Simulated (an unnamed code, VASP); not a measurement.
# HfN in two plane-wave programs, part 2 of 2

One calculation is typed for both programs; each brings its own data sets. How far apart do they land? The cell is taken from a series of runs on this material, whose earlier steps may have relaxed, scaled, displaced or heated it; both programs get it as it stands.

VASP 6.6.1 and the unnamed code.

So far: The structure; VASP: zone-centre phonons, PBEsol.

## 3. The unnamed code: zone-centre phonons, PBEsol

Level of this step: the unnamed code beside VASP: Kohn-Sham DFT, plane waves, PBEsol (unnamed code).

The unnamed code runs on its PAW soft_1 files.

The same cell, functional, mesh and smearing now go to the unnamed code, which takes its cutoff from its data sets.

Input file input.yaml:

```yaml
crystal:
  lattice:
    - [0.0328354288, 2.2629953562, 2.2463720098]
    - [2.2629953562, 0.0328354288, 2.2463720098]
    - [2.295830785, 2.295830785, 0.0]
  atoms:
    - { symbol: "N", position: [0.5, 0.5, 0.5] }
    - { symbol: Hf, position: [0.0, 0.0, 0.0] }
kpoints:
  mp_grid: { grid: [16, 16, 16] }
hamiltonian:
  xc: pbesol
  pseudopotentials: { kind: paw, paw: { folder: soft_1 }, xc_functional: pbe }
scf:
  occupations: { method: methfessel_paxton, width: 0.2 }
output:
  eigenvalues: true
phonons:
  method: dfpt
```

Run with:

```bash
dft run input.yaml --threads 4 --pin off --max-ram 10240MiB --backend cpu --events-out ev --progress --plain --runs-dir out
```

Numbers of over 12 decimals in the logs are rounded to 6 here.

The log of the run:

```text
zone centre: on kpoints.mp_grid the ground state, and the responses unless they are solved on pairs of k-points, stand on 1098 of the mesh's 4096 k-points, reduced under 4 symmetry operations, with k and −k counted as one. Each operation leaves every solved displacement unchanged or reverses it
Engine: dft, x86_64-unknown-linux-gnu
Pseudopotentials: kind: paw
Pseudopotential: N, paw, valence charge 5, recommended cutoff 420 eV (normal), soft_1/N.paw
Pseudopotential: Hf, paw, valence charge 26, recommended cutoff 420 eV (normal), soft_1/Hf.paw
Functional definition: PBEsol
  exchange = pbesol_x
  correlation = pbesol_c
Crystal: 2 atoms, lattice volume = 23.003 Å³
Basis set: ecut = 420 eV, 451 PW (Γ), exchange–correlation on 48×48×48 points (8 copies of the dense FFT grid, shifted against one another)
Bands: 20, of which v1, the nominal top of the filled ones, is band 16 counted from 1 (15 counted from 0)
Symmetry: 8 space group operations
k-points: 1098 of 4096 (irreducible under 4 space group operations)
Non-local potential: N, projectors of the file, l = 0: 2, l = 1: 2, l = 2: 1
Non-local potential: Hf, projectors of the file, l = 0: 3, l = 1: 2, l = 2: 2, l = 3: 3
PAW form: soft (Blöchl's): semilocal exchange-correlation on the pseudo side does not see the compensation charge
PAW frozen core: N, regenerated for the run's functional, and the local potential with it (the file was generated under x = pbe(κ = 0.804, μ = 0.219515), c = pbe(β = 0.066725))
PAW frozen core: Hf, regenerated for the run's functional, and the local potential with it (the file was generated under x = pbe(κ = 0.804, μ = 0.219515), c = pbe(β = 0.066725))
PAW one-centre angular grid: N, 110 points (default); XC on 64 Gauss nodes
PAW one-centre angular grid: Hf, 590 points (default); XC on 64 Gauss nodes
Initial density: superposition of atomic densities (chi_scale 0.1, normalization cell, long waves kept (reshape's long-wave potential 0.00 eV rms))
Initial wavefunctions: pseudopotential atomic-orbital guess
Functional: x = pbesol(κ = 0.804, μ = 0.123457), c = pbesol(β = 0.046)
SCF iter   1: F=—  HF=-15981.038387 eV  |F-HF|=—  |Δ(HF+E_count)|=         —  Δρ=4.63e-2  dr2=2.45e-1  ethr=3.10e-3  ⟨swp⟩=4.8  Hψ=93745  notcnv=0
preconditioner: auto → Kerker (q_TF=auto, 2.867 Å⁻¹)  [metal: Δε(μ)=0.015 eV  Ē_g=19.051 eV  σ=0.200 eV  W_gap=0.06  n_scr=14 (ndim 8)  ℏωp=41.7 eV  f_vac=0.000  D(μ)=0.56/eV (n_scr^D=0)]
SCF iter   2: F=—  HF=-15981.021709 eV  |F-HF|=—  |Δ(HF+E_count)|=   1.67e-2  S|Δr|=    0.00e0  Δρ=2.84e-2  dr2=7.87e-2  ethr=7.92e-4  ⟨swp⟩=1.2  Hψ=31041  notcnv=0
SCF iter   3: F=—  HF=-15981.014216 eV  |F-HF|=—  |Δ(HF+E_count)|=   7.49e-3  S|Δr|=    0.00e0  Δρ=5.50e-3  dr2=7.12e-3  ethr=2.54e-4  ⟨swp⟩=1.0  Hψ=21705  notcnv=0
SCF iter   4: F=—  HF=-15981.012959 eV  |F-HF|=—  |Δ(HF+E_count)|=   1.26e-3  S|Δr|=    0.00e0  Δρ=1.47e-3  dr2=2.81e-4  ethr=2.30e-5  ⟨swp⟩=2.0  Hψ=24890  notcnv=0
SCF iter   5: F=—  HF=-15981.013117 eV  |F-HF|=—  |Δ(HF+E_count)|=   1.58e-4  S|Δr|=    0.00e0  Δρ=7.76e-4  dr2=8.36e-5  ethr=9.05e-7  ⟨swp⟩=2.3  Hψ=40245  notcnv=0
SCF iter   6: F=—  HF=-15981.013012 eV  |F-HF|=—  |Δ(HF+E_count)|=   1.05e-4  S|Δr|=    0.00e0  Δρ=2.40e-4  dr2=7.68e-6  ethr=2.70e-7  ⟨swp⟩=2.5  Hψ=40213  notcnv=0
SCF iter   7: F=—  HF=-15981.013012 eV  |F-HF|=—  |Δ(HF+E_count)|=   3.02e-7  S|Δr|=    0.00e0  Δρ=4.88e-5  dr2=4.46e-7  ethr=2.48e-8  ⟨swp⟩=2.2  Hψ=31795  notcnv=0
SCF iter   8: F=—  HF=-15981.013012 eV  |F-HF|=—  |Δ(HF+E_count)|=   3.30e-7  S|Δr|=    0.00e0  Δρ=1.18e-5  dr2=3.02e-8  ethr=1.44e-9  ⟨swp⟩=2.5  Hψ=39436  notcnv=0
SCF iter   9: F=—  HF=-15981.013012 eV  |F-HF|=—  |Δ(HF+E_count)|=   1.07e-7  S|Δr|=    0.00e0  Δρ=2.69e-6  dr2=9.89e-10  ethr=9.73e-11  ⟨swp⟩=3.0  Hψ=43694  notcnv=0
SCF iter  10: F=—  HF=-15981.013012 eV  |F-HF|=—  |Δ(HF+E_count)|=  2.55e-10  S|Δr|=    0.00e0  Δρ=6.50e-7  dr2=8.84e-11  ethr=3.19e-12  ⟨swp⟩=2.4  Hψ=40906  notcnv=0
SCF iter  11: F=-15981.013012 eV  HF=-15981.013012 eV  |F-HF|=5.46e-12  |Δ(HF+E_count)|=  5.28e-11  S|Δr|=    0.00e0  Δρ=1.71e-7  dr2=7.74e-12  ethr=1.00e-12  ⟨swp⟩=8.8  Hψ=135988  notcnv=0
SCF 1 converged in 11 iterations: F = -15981.013012 eV  dr2 = 7.74e-12
  greatest PAW one-centre occupation: 0.998 electrons in one spin orbital (limit 2), on the Hf atom at site 1 (counted from 0), in its partial waves of l = 0
DFPT response loops at Γ: preconditioner auto → Kerker (q_TF=auto, 2.867 Å⁻¹) (partly filled bands, converged f_vac=0.000); β = 1.00, the filter's whole step (`scf.mixing.beta` (0.50) is not read by the response loops under this deck's `scf.mixing.preconditioner`; to damp them name `kerker` or `kerker_dos`, under which they read `scf.mixing.beta`, and type it under 1.00, their step now; both keys bind the ground state too); Broyden in place of MSR1
SCF converged after 11 iterations
Stability not checked: this state was not tested for a lower state beside it, because cold or Methfessel-Paxton smearing, or corrected tetrahedra, fill the levels in a way that the test cannot read (fill_not_monotonic; see scf.lower_state_search)
Free energy (F): -15981.013012 eV
Harris-Foulkes:  -15981.013012 eV  (|F-HF|=5.46e-12)
Internal energy: -15981.013042 eV  (E = F + TS)
E sigma→0 (E₀):  -15981.013020 eV
Entropy (-TS):   0.000030 eV (0.015 meV/atom)
Fermi energy:    22.050049 eV
--- Per-component energies (eV) ---
  E_band       = 127.005875
  E_kinetic    = 538.911893
  E_local      = -5943.554218  (includes V_loc(G=0)·N_el)
  E_nonlocal   = 102.849372
  E_hartree    = 2922.396227
  E_xc         = -324.822171
  E_vxc        = -331.537143  (∫ρ·V_xc dr)
  E_paw        = -7700.758570  (= ΣΔE_a)
  E_vpaw       = -84.457294  (= ΣTr[D̂ρ^β])
  E_aug_tail   = 0.000983  (compensation charges beyond the density's cutoff)
  E_ewald      = -5577.315713
  E_core_change = 1.279155  (= ΣΔE_core)
  E_smearing   = 0.000030  (= −TS)
  E_closure    = -0.000000  (closes the sum)
  Σ components = -15981.013012   (vs F -15981.013012, Δ=0.00e0)
--- Band table (eV; the first three rows and the last of 1098) ---
  k-point 0: bands = [... 12 lower, 19.0748, 19.1812, 19.2250, 21.4077, 21.6732, 21.8633, 23.8170, 23.9372]
  k-point 1: bands = [... 12 lower, 18.6675, 18.9024, 18.9852, 21.5726, 21.8269, 22.0001, 24.0860, 24.2404]
  k-point 2: bands = [... 12 lower, 17.7378, 18.3207, 18.4332, 21.8935, 22.1481, 22.3567, 24.7978, 25.0266]
  k-point 1097: bands = [... 12 lower, 16.6901, 18.1666, 18.3146, 18.5359, 26.1445, 27.5856, 27.6106, 27.6541]
--- Phonons (Γ-DFPT): 4 representative perturbations + reference, on 1098 of 4096 k-points (Σ response iterations 12) ---
  k mesh reduced under 4 symmetry operations, with k and −k counted as one. Each operation leaves every solved displacement unchanged or reverses it
  ASR residual: 7.148e-5 → 0.000e0 eV/Å²; symmetrization residual: 1.909e-6 eV/Å²
  ASR residual per site (eV/Å²): 7.15e-5 4.02e-5
  Γ frequencies (cm⁻¹): 0.00 0.00 0.00 483.98 490.27 506.28
  non-analytic LO–TO correction: not included (Born effective charges unavailable; polar crystals: no LO–TO splitting at Γ)
```

The job ended after 39 s (4 threads of AMD EPYC 9R14 (Zen 4), shared host; peak memory 1.8 GiB).

The column dr2 measures how far the density is from self-consistency, as an energy; F and HF (Harris–Foulkes) agree once it is small.

## 4. Side by side

Known differences besides the potentials themselves: the data sets hold 31 valence electrons in the unnamed code (on its PAW soft_1 files) and 15 in VASP; the cutoff is 420 eV in the unnamed code and 600 eV in VASP; the unnamed code makes its cores anew for this functional, VASP keeps those of its PBE data sets. Total energies have different zeros and are not compared.

Both answers:

```
             quantity  unnamed  VASP  difference
optical mode 1 (cm⁻¹)   484.0  484.8     -0.17 %
optical mode 2 (cm⁻¹)   490.3  491.2     -0.19 %
optical mode 3 (cm⁻¹)   506.3  507.4     -0.21 %
```

Modes are paired by rising frequency, not by their patterns, so a pair may set unlike modes beside each other; they are those without the splitting of longitudinal modes.

## 5. What came out

```json
{"r.m.s. difference of the optical zone-centre modes, each program's sorted by frequency (zone-centre phonons, PBEsol)": "0.96 cm⁻¹"}
```

**Reading.** The r.m.s. difference of the optical zone-centre modes, each program's sorted by frequency is 0.96 cm⁻¹ (zone-centre phonons, PBEsol). The data sets hold unlike numbers of valence electrons (31 in the unnamed code and 15 in VASP), so part of the differences may come from the potentials. Such differences can come from data sets, numerical settings and the points named under the comparisons, not from the functional's error against experiment.

[Lines on the potential files, build, host, timing and source positions are cut from VASP's logs without a mark.]

[Logs are printed without paths, hosts, clocks, repeated set-up lines and the standing remarks that a program may print on its own settings, such as how far it seeks lower states.]

[Hosts, paths, dates, database ids (printed as entryN), source tags and the programs' standing remarks are cut or masked in the printed files.]

[VASP runs that did not converge can be left out without a line of their own.]
